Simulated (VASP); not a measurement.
# Sr9Sc3Sb4O24 (a cell with a defect) in VASP: single point with PBEsol

Aim: the single point of Sr9Sc3Sb4O24 (a cell with a defect) with PBEsol.

Everything below comes from runs of VASP 6.6.1. Logs are shortened: lines on timing, memory, paths and dates and some standing lists are left out, and cuts for length are marked.

**1. The cell of the first run**

The cell holds a defect, 40 atoms: a = 8.030 Å, b = 8.030 Å, c = 9.816 Å, α = 65.90°, β = 114.10°, γ = 90.00°.

**2. Single point, PBEsol, collinear spin**

Contents of INCAR:

```
SYSTEM = Sr9Sc3Sb4O24
PREC = Accurate
ENCUT = 520
EDIFF = 1E-7
ISMEAR = -1
SIGMA = 0.01
LREAL = Auto
LASPH = .TRUE.
NELM = 150
ALGO = Normal
ISIF = 2
LWAVE = .FALSE.
LCHARG = .FALSE.
ISPIN = 2
MAGMOM = 0 0 0 0 0 0 0 0 0 0 0 0 0 0 0 0 0.05 0.04 0.03 0.08 0.05 0.04 0.03 0.08 0.07 0.05 0.05 0.05 0.07 0.05 0.05 0.05 0.02 0.02 0.03 0.02 0.02 0.02 0.03 0.02
LORBIT = 11
NUPDOWN = 1.0
LMAXMIX = 4
GGA = PS
NBANDS = 174
```

Contents of KPOINTS:

```
Automatic mesh
0
G
  1 1 1
  0 0 0
```

Contents of POSCAR:

```
Sr9Sc3Sb4O24
1.0
    5.6778294400      5.6777423300     -0.0003381400
   -5.6778294400      5.6777423300      0.0003381400
   -5.6684343400      0.0000000000      8.0143042700
Sr Sc Sb O
9 3 4 24
Direct
    0.1136246174      0.3554662140      0.2554105811
    0.6144055228      0.8546524972      0.2513678005
    0.3917577155      0.6297317348      0.7519273835
    0.8922287856      0.1477978215      0.7428994965
    0.3841102852      0.1454092883      0.7445658509
    0.8833299012      0.6462092631      0.7486128679
    0.1059759825      0.8711337331      0.2480518893
    0.6055020745      0.3530622831      0.2570839993
    0.2488728322      0.7504333250     -0.0000096282
    0.0003092389      0.5041545734      0.4976644512
    0.4974258011     -0.0032907331      0.5023183969
    0.7488665109      0.2504328499     -0.0000098044
   -0.0055423407      0.0029185893      0.4920131929
    0.5032793708      0.4979531123      0.5079680100
    0.2488662036      0.2504322104     -0.0000093172
    0.7488690332      0.7504322208     -0.0000101674
    0.2219009568      1.0034128200      0.4556486004
    0.7308931125      0.4922457807      0.4718922133
    0.2594682105      0.0503675976      0.9455473665
    0.7716363141      0.5196033328      0.9691466865
    0.2758374187      0.4974547678      0.5443334961
    0.7668371583      0.0086254586      0.5280803190
    0.2382580592      0.4505030637      0.0544241643
    0.7260951892      0.9812637708      0.0308296819
    0.0153396411      0.1990901617      0.0252329306
    0.5525877292      0.6772247714      0.0587931019
    0.0359195767      0.2294750087      0.5302486994
    0.5468615508      0.7205211941      0.5502376727
    0.4823939166      0.3017711567      0.9747501361
    0.9451597953      0.8236320269      0.9411998785
    0.4618229769      0.2713866634      0.4697447946
    0.9508786256      0.7803488356      0.4497441833
    0.3567037568      0.6638304525      0.2778862996
    0.8492066888      0.1643674984      0.2534850939
    0.0923357424      0.4145147328      0.7547188148
    0.5695909184      0.8916594078      0.7567271449
    0.1410243294      0.8370268536      0.7220933811
    0.6485327046      0.3365080691      0.7464957429
    0.4053974187      0.0863447438      0.2452633152
    0.9281435292      0.6092108266      0.2432555376
```

Potentials or basis: VASP PAW PBE potentials, release 64 (Sr_sv, Sc_sv, Sb, O).

The run is started by

```sh
$ cat potpaw_PBE.64/Sr_sv/POTCAR potpaw_PBE.64/Sc_sv/POTCAR potpaw_PBE.64/Sb/POTCAR potpaw_PBE.64/O/POTCAR > POTCAR
$ mpirun -np 1 vasp_gam > vasp.out
```

OUTCAR:

```text
SYSTEM = Sr9Sc3Sb4O24
   PREC = Accurate
   ENCUT = 520
   EDIFF = 1E-7
   ISMEAR = -1
   LREAL = Auto
   LASPH = .TRUE.
   NELM = 150
   ISIF = 2
   ISPIN = 2
   LORBIT = 11
   NUPDOWN = 1.0
   GGA = PS

 ion  position               nearest neighbor table
   1  0.114  0.355  0.255-  23 2.42  40 2.46  17 2.58  31 2.60  34 2.62  27 2.80  20 2.80  25 2.86
                            33 3.18  39 3.25  21 3.27  13 3.28  12 3.36  11 3.44  10 3.46  15 3.48
   2  0.614  0.855  0.251-  39 2.47  32 2.49  24 2.51  33 2.61  18 2.69  26 2.70  19 2.96  28 2.96
                            34 3.12  22 3.23  40 3.24  29 3.33   9 3.34  14 3.36  10 3.42  16 3.44
   3  0.392  0.630  0.752-  37 2.46  29 2.50  21 2.52  36 2.55  28 2.61  20 2.79  26 2.94  35 2.96
                            17 2.99  38 3.16  11 3.35  32 3.36  16 3.36  14 3.39  12 3.42  23 3.45
   4  0.892  0.148  0.743-  30 2.44  38 2.50  22 2.63  27 2.64  19 2.68  35 2.69  25 2.74  18 2.75
                            31 3.22  10 3.29  37 3.32  36 3.32  15 3.32  24 3.40  14 3.44  13 3.48
   5  0.384  0.145  0.745-  19 2.42  36 2.46  21 2.58  27 2.60  38 2.62  31 2.80  24 2.80  29 2.86
                            37 3.18  35 3.25  17 3.27  14 3.28  12 3.36  10 3.44  11 3.46  15 3.48
   6  0.883  0.646  0.749-  35 2.47  28 2.49  20 2.51  37 2.61  22 2.69  30 2.70  23 2.96  32 2.96
                            38 3.12  18 3.23  36 3.24  25 3.33   9 3.34  13 3.36  11 3.42  16 3.44
   7  0.106  0.871  0.248-  33 2.46  25 2.50  17 2.52  40 2.55  32 2.61  24 2.79  30 2.94  39 2.96
                            21 2.99  34 3.16  10 3.35  28 3.36  16 3.36  13 3.39  12 3.42  19 3.45
   8  0.606  0.353  0.257-  26 2.44  34 2.50  18 2.63  31 2.64  23 2.68  39 2.69  29 2.74  22 2.75
                            27 3.22  11 3.29  33 3.32  40 3.32  15 3.32  20 3.40  13 3.44  14 3.48
   9  0.249  0.750  1.000-  19 2.25  23 2.25  33 2.28  37 2.28  26 2.28  30 2.28   2 3.34   6 3.34
                             8 3.50   4 3.50   3 3.52   7 3.52   1 3.64   5 3.64  16 4.01  15 4.01
  10  0.000  0.504  0.498-  21 2.06  32 2.07  18 2.08  40 2.09  27 2.10  35 2.10   4 3.29   7 3.35
                             2 3.42   5 3.44   1 3.46   6 3.53   3 3.57   8 3.65
  11  0.497  0.997  0.502-  17 2.06  28 2.07  22 2.08  36 2.09  31 2.10  39 2.10   8 3.29   3 3.35
                             6 3.42   1 3.44   5 3.46   2 3.53   7 3.57   4 3.65
  12  0.749  0.250  1.000-  38 2.07  34 2.07  25 2.07  29 2.07  20 2.08  24 2.08   5 3.36   1 3.36
                             3 3.42   7 3.42   4 3.53   8 3.53   6 3.62   2 3.62
  13  0.994  0.003  0.492-  37 1.91  34 1.95  32 1.99  17 2.00  22 2.00  27 2.00   1 3.28   6 3.36
                             7 3.39   8 3.44   4 3.48   2 3.57   3 3.57   5 3.64   9 4.07
  14  0.503  0.498  0.508-  33 1.91  38 1.95  28 1.99  21 2.00  18 2.00  31 2.00   5 3.28   2 3.36
                             3 3.39   4 3.44   8 3.48   6 3.57   7 3.57   1 3.64   9 4.07
  15  0.249  0.250  1.000-  23 1.90  19 1.90  29 2.01  25 2.01  35 2.01  39 2.01   8 3.32   4 3.32
                             1 3.48   5 3.48   6 3.53   2 3.53   7 3.57   3 3.57   9 4.01   9 4.01
  16  0.749  0.750  1.000-  30 1.90  26 1.90  36 2.01  40 2.01  20 2.02  24 2.02   7 3.36   3 3.36
                             6 3.44   2 3.44   1 3.53   5 3.53   4 3.70   8 3.70   9 4.01   9 4.01
  17  0.222  0.003  0.456-  13 2.00  11 2.06   7 2.52   1 2.58   3 2.99   5 3.27
  18  0.731  0.492  0.472-  14 2.00  10 2.08   8 2.63   2 2.69   4 2.75   6 3.23
  19  0.259  0.050  0.946-  15 1.90   9 2.25   5 2.42   4 2.68   2 2.96   7 3.45
  20  0.772  0.520  0.969-  16 2.02  12 2.08   6 2.51   3 2.79   1 2.80   8 3.40
  21  0.276  0.497  0.544-  14 2.00  10 2.06   3 2.52   5 2.58   7 2.99   1 3.27
  22  0.767  0.009  0.528-  13 2.00  11 2.08   4 2.63   6 2.69   8 2.75   2 3.23
[... 16 lines left out ...]
  39  0.405  0.086  0.245-  15 2.01  11 2.10   2 2.47   8 2.69   7 2.96   1 3.25
  40  0.928  0.609  0.243-  16 2.01  10 2.09   1 2.46   7 2.55   2 3.24   8 3.32

  LATTYP: Found a base centered monoclinic cell.
 ALAT       =    11.3556589001
 B/A-ratio  =     0.9999846561
 C/A-ratio  =     0.8644433834
 COS(beta)  =    -0.5774984100

  Lattice vectors:

 A1 = (   5.6778294400,  -5.6777423300,  -0.0003381400)
 A2 = (   5.6778294400,   5.6777423300,  -0.0003381400)
 A3 = (  -5.6684343400,   0.0000000000,   8.0143042700)

Analysis of symmetry for initial positions (statically):
=====================================================================
 Subroutine PRICEL returns:
 Original cell was already a primitive cell.

 Routine SETGRP: Setting up the symmetry group for a
 base centered monoclinic supercell.

 Subroutine GETGRP returns: Found  1 space group operations
 (whereof  1 operations were pure point group operations)
 out of a pool of  4 trial point group operations.

The static configuration has the point symmetry C_1 .

Analysis of symmetry for dynamics (positions and initial velocities):
=====================================================================
 Subroutine PRICEL returns:
 Original cell was already a primitive cell.

 Routine SETGRP: Setting up the symmetry group for a
 base centered monoclinic supercell.

 Subroutine GETGRP returns: Found  1 space group operations
 (whereof  1 operations were pure point group operations)
 out of a pool of  4 trial point group operations.

The dynamic configuration has the point symmetry C_1 .

Analysis of structural, dynamic, and magnetic symmetry:
=====================================================================
 Subroutine PRICEL returns:
 Original cell was already a primitive cell.

 Routine SETGRP: Setting up the symmetry group for a
 base centered monoclinic supercell.

[... 169 lines left out ...]
   EMIN   =  10.00;   EMAX   =-10.00  energy-range for DOS
   EFERMI =   0.00;   METHOD = LEGACY
   ISMEAR =    -1;   SIGMA  =   0.01  broadening in eV -4-tet -1-fermi 0-gaus
   EFERMI_NEDOS =   21; number of points for ismear=-14 and -15
   IALGO  =     38    algorithm
   IMIX   =      4    mixing-type and parameters
     AMIX     =   0.40;   BMIX     =  1.00
     AMIX_MAG =   1.60;   BMIX_MAG =  1.00
  volume/ion in A,a.u.               =      12.92        87.17
  Fermi-wavevector in a.u.,A,eV,Ry     =   1.345727  2.543055 24.639892  1.810981
  Thomas-Fermi vector in A             =   2.473616
   LORBIT       =     11    0 simple, 1 ext, 2 COOP (PROOUT), +10 PAW based schemes
   GGA     = PS    functional components
   LHFCALC =     F    Hartree Fock is set to
   AEXX    =    0.0000 exact exchange contribution
   IVDW    =     0    specifies the selected vdW correction
   LEPSILON=     F    determine dielectric tensor
   LRPA    =     F    only Hartree local field effects (RPA)
 spin polarized calculation
  energy-cutoff  :      520.00
  volume of cell :      516.70
 maximum number of plane-waves:      6931
 NGX is ok and might be reduce to    60
   NGX = 29   NGY = 29   NGZ = 37

 number of electron     287.0000004 magnetization       1.0000000

 Free energy of the ion-electron system (eV)
  ---------------------------------------------------
  ext. energy  EPLUGINS =         0.00000000
  ---------------------------------------------------
  free energy    TOTEN  =      -284.88128729 eV

  energy without entropy =     -284.87560487  energy(sigma->0) =     -284.87844608

 E-fermi :   3.2448     XC(G=0): -11.1673

 val. band max:        3.2176400131   @ k =   0.0000   0.0000   0.0000
 cond. band min:       3.2698928309   @ k =   0.0000   0.0000   0.0000
 fundamental gap:      0.0522528178
 Fermi energy:         3.5081216231

 spin component 1

 k-point     1 :       0.0000    0.0000    0.0000
  band No.  band energies     occupation
      1     -43.4122      1.00000
      2     -43.4121      1.00000
      3     -43.3054      1.00000
      4     -28.6646      1.00000
      5     -28.6532      1.00000
      6     -28.6211      1.00000
[... 147 lines left out ...]
    154       8.9908      0.00000
    155       9.0761      0.00000
 Fermi energy:         3.2447728643

 spin component 2

 k-point     1 :       0.0000    0.0000    0.0000
  band No.  band energies     occupation
      1     -43.4159      1.00000
      2     -43.4158      1.00000
      3     -43.3107      1.00000
      4     -28.6639      1.00000
      5     -28.6525      1.00000
      6     -28.6208      1.00000
[... 147 lines left out ...]
    154       8.9939      0.00000
    155       9.0892      0.00000
 [bands above 155 left out]

------------------------ aborting loop because EDIFF is reached ----------------------------------------

  FORCE on cell =-STRESS in cart. coord.  units (eV):
  Direction    XX          YY          ZZ          XY          YZ          ZX
  --------------------------------------------------------------------------------------
  -------------------------------------------------------------------------------------
  Total       22.2293370     23.3610182     21.9503851     -0.5212314     -1.2389217      0.4736180
  in kB       68.9289309     72.4380583     68.0639544     -1.6162391     -3.8416596      1.4685990
  external PRESSURE =      69.8103145 kB  Pullay stress =       0.0000000 kB

 VOLUME and BASIS-vectors are now :
 -----------------------------------------------------------------------------
  energy-cutoff  :      520.00
  volume of cell :      516.70
      direct lattice vectors                 reciprocal lattice vectors
     5.677829440  5.677742330 -0.000338140     0.088065531  0.088063172  0.062287837
    -5.677829440  5.677742330  0.000338140    -0.088065531  0.088063172 -0.062287837
    -5.668434340  0.000000000  8.014304270     0.000007431  0.000000000  0.124782151

 POSITION                                       TOTAL-FORCE (eV/Angst)
 -----------------------------------------------------------------------------------
     -2.82091      2.66338      2.04702         0.001254      0.005740      0.006200
     -2.78894      8.34093      2.01462         0.001124     -0.003734     -0.002029
     -5.61343      5.79975      6.02626        -0.000776     -0.005290      0.002217
      0.01568      5.90500      5.95357         0.006879      0.000533     -0.010461
     -2.86522      3.00648      5.96710        -0.000266     -0.004788     -0.006349
     -2.89713      8.68433      5.99953        -0.000432      0.004553      0.001989
[... 32 lines left out ...]
      0.42127      2.79199      1.96551        -0.010713     -0.005225     -0.012399
      0.43197      8.72870      1.94942        -0.011945     -0.011084     -0.011864
 -----------------------------------------------------------------------------------
    total drift:                               -0.013718     -0.012333      0.003533

  FREE ENERGIE OF THE ION-ELECTRON SYSTEM (eV)
  ---------------------------------------------------
  free  energy   TOTEN  =      -284.8812872940 eV

  energy  without entropy=     -284.8756048654  energy(sigma->0) =     -284.87844608

 total charge

# of ion       s       p       d       tot
------------------------------------------
    1        2.005   5.779   0.244   8.028
    2        2.004   5.773   0.238   8.015
    3        2.005   5.776   0.243   8.023
    4        2.004   5.776   0.237   8.016
    5        2.005   5.779   0.244   8.028
    6        2.004   5.773   0.238   8.015
[... 32 lines left out ...]
   39        1.557   3.473   0.000   5.030
   40        1.558   3.481   0.000   5.039
--------------------------------------------------
tot         65.830 159.026   6.932 231.788

 magnetization (x)

# of ion       s       p       d       tot
------------------------------------------
    1        0.000  -0.000  -0.001  -0.001
    2        0.000   0.001  -0.000   0.000
    3        0.000   0.000  -0.000   0.000
    4        0.000   0.000  -0.001  -0.000
    5        0.000  -0.000  -0.001  -0.001
    6        0.000   0.001  -0.000   0.000
[... 32 lines left out ...]
   39        0.000   0.023   0.000   0.023
   40        0.000   0.019   0.000   0.019
--------------------------------------------------
tot          0.021   0.843  -0.026   0.838
```

Run time: 9.6 min. Hardware: 1 thread of Intel Xeon Platinum 8259CL at 2.50GHz (Skylake/Cascade Lake), shared host; peak memory 0.87 GiB.

What came out:

```
Free energy                                           : -284.8813 eV
Pressure                                              : 7.0 GPa
Largest force                                         : 0.131 eV/Å
Net moment                                            : 1.00 μB per cell
Site moments                                          : Sr -0.00, +0.00 (each value once); Sc -0.00, -0.01 (each value once); Sb -0.00; O +0.05, +0.03, +0.06, +0.04, +0.02, +0.01 (each value once) μB
Valence electrons inside the program's atomic spheres : Sr 8.03, 8.02, 8.32 (each value once); Sc 9.60, 9.63 (each value once); Sb 2.36, 2.38, 2.37 (each value once); O 5.04, 5.03, 5.07, 5.02, 5.06, 5.05 (each value once)
```

Forces on the atoms (eV/Å):
```
Sr   0.001  0.006  0.006
Sr   0.001 -0.004 -0.002
Sr  -0.001 -0.005  0.002
Sr   0.007  0.001 -0.010
Sr   0.000 -0.005 -0.006
Sr   0.000  0.005  0.002
Sr   0.001  0.006 -0.002
Sr  -0.006  0.000  0.010
Sr   0.000  0.000  0.000
Sc   0.001 -0.003  0.000
Sc  -0.001  0.004 -0.001
Sc  -0.001  0.000  0.001
Sb  -0.032  0.010 -0.072
Sb   0.037 -0.011  0.074
Sb  -0.005 -0.003  0.002
Sb  -0.006 -0.006  0.003
O    0.000  0.000  0.007
O   -0.003 -0.006 -0.003
O    0.103 -0.071 -0.038
O   -0.017  0.013  0.004
O   -0.002  0.001 -0.006
O    0.004  0.003  0.004
O   -0.103  0.072  0.035
O    0.019 -0.011 -0.006
O    0.010  0.015 -0.008
O   -0.060 -0.099  0.039
O    0.004 -0.002  0.000
O   -0.002 -0.002 -0.004
O   -0.011 -0.017  0.009
O    0.061  0.100 -0.040
O   -0.009  0.006 -0.003
O    0.003  0.002  0.002
O   -0.034  0.005 -0.115
O   -0.011 -0.003 -0.053
O    0.013  0.007  0.013
O    0.011  0.009  0.014
O    0.038 -0.001  0.115
O    0.012  0.002  0.050
O   -0.011 -0.005 -0.012
O   -0.012 -0.011 -0.012
```

Caveat: the k points lie up to 0.87 Å⁻¹ apart, too coarse for converged energies, forces and pressures; the PAW data sets were made with another functional, which shifts forces and pressure a little; spin-orbit coupling is left out, which moves the levels of the heavy elements; the total moment is fixed, so each spin has its own Fermi level and the state may be an excited one.
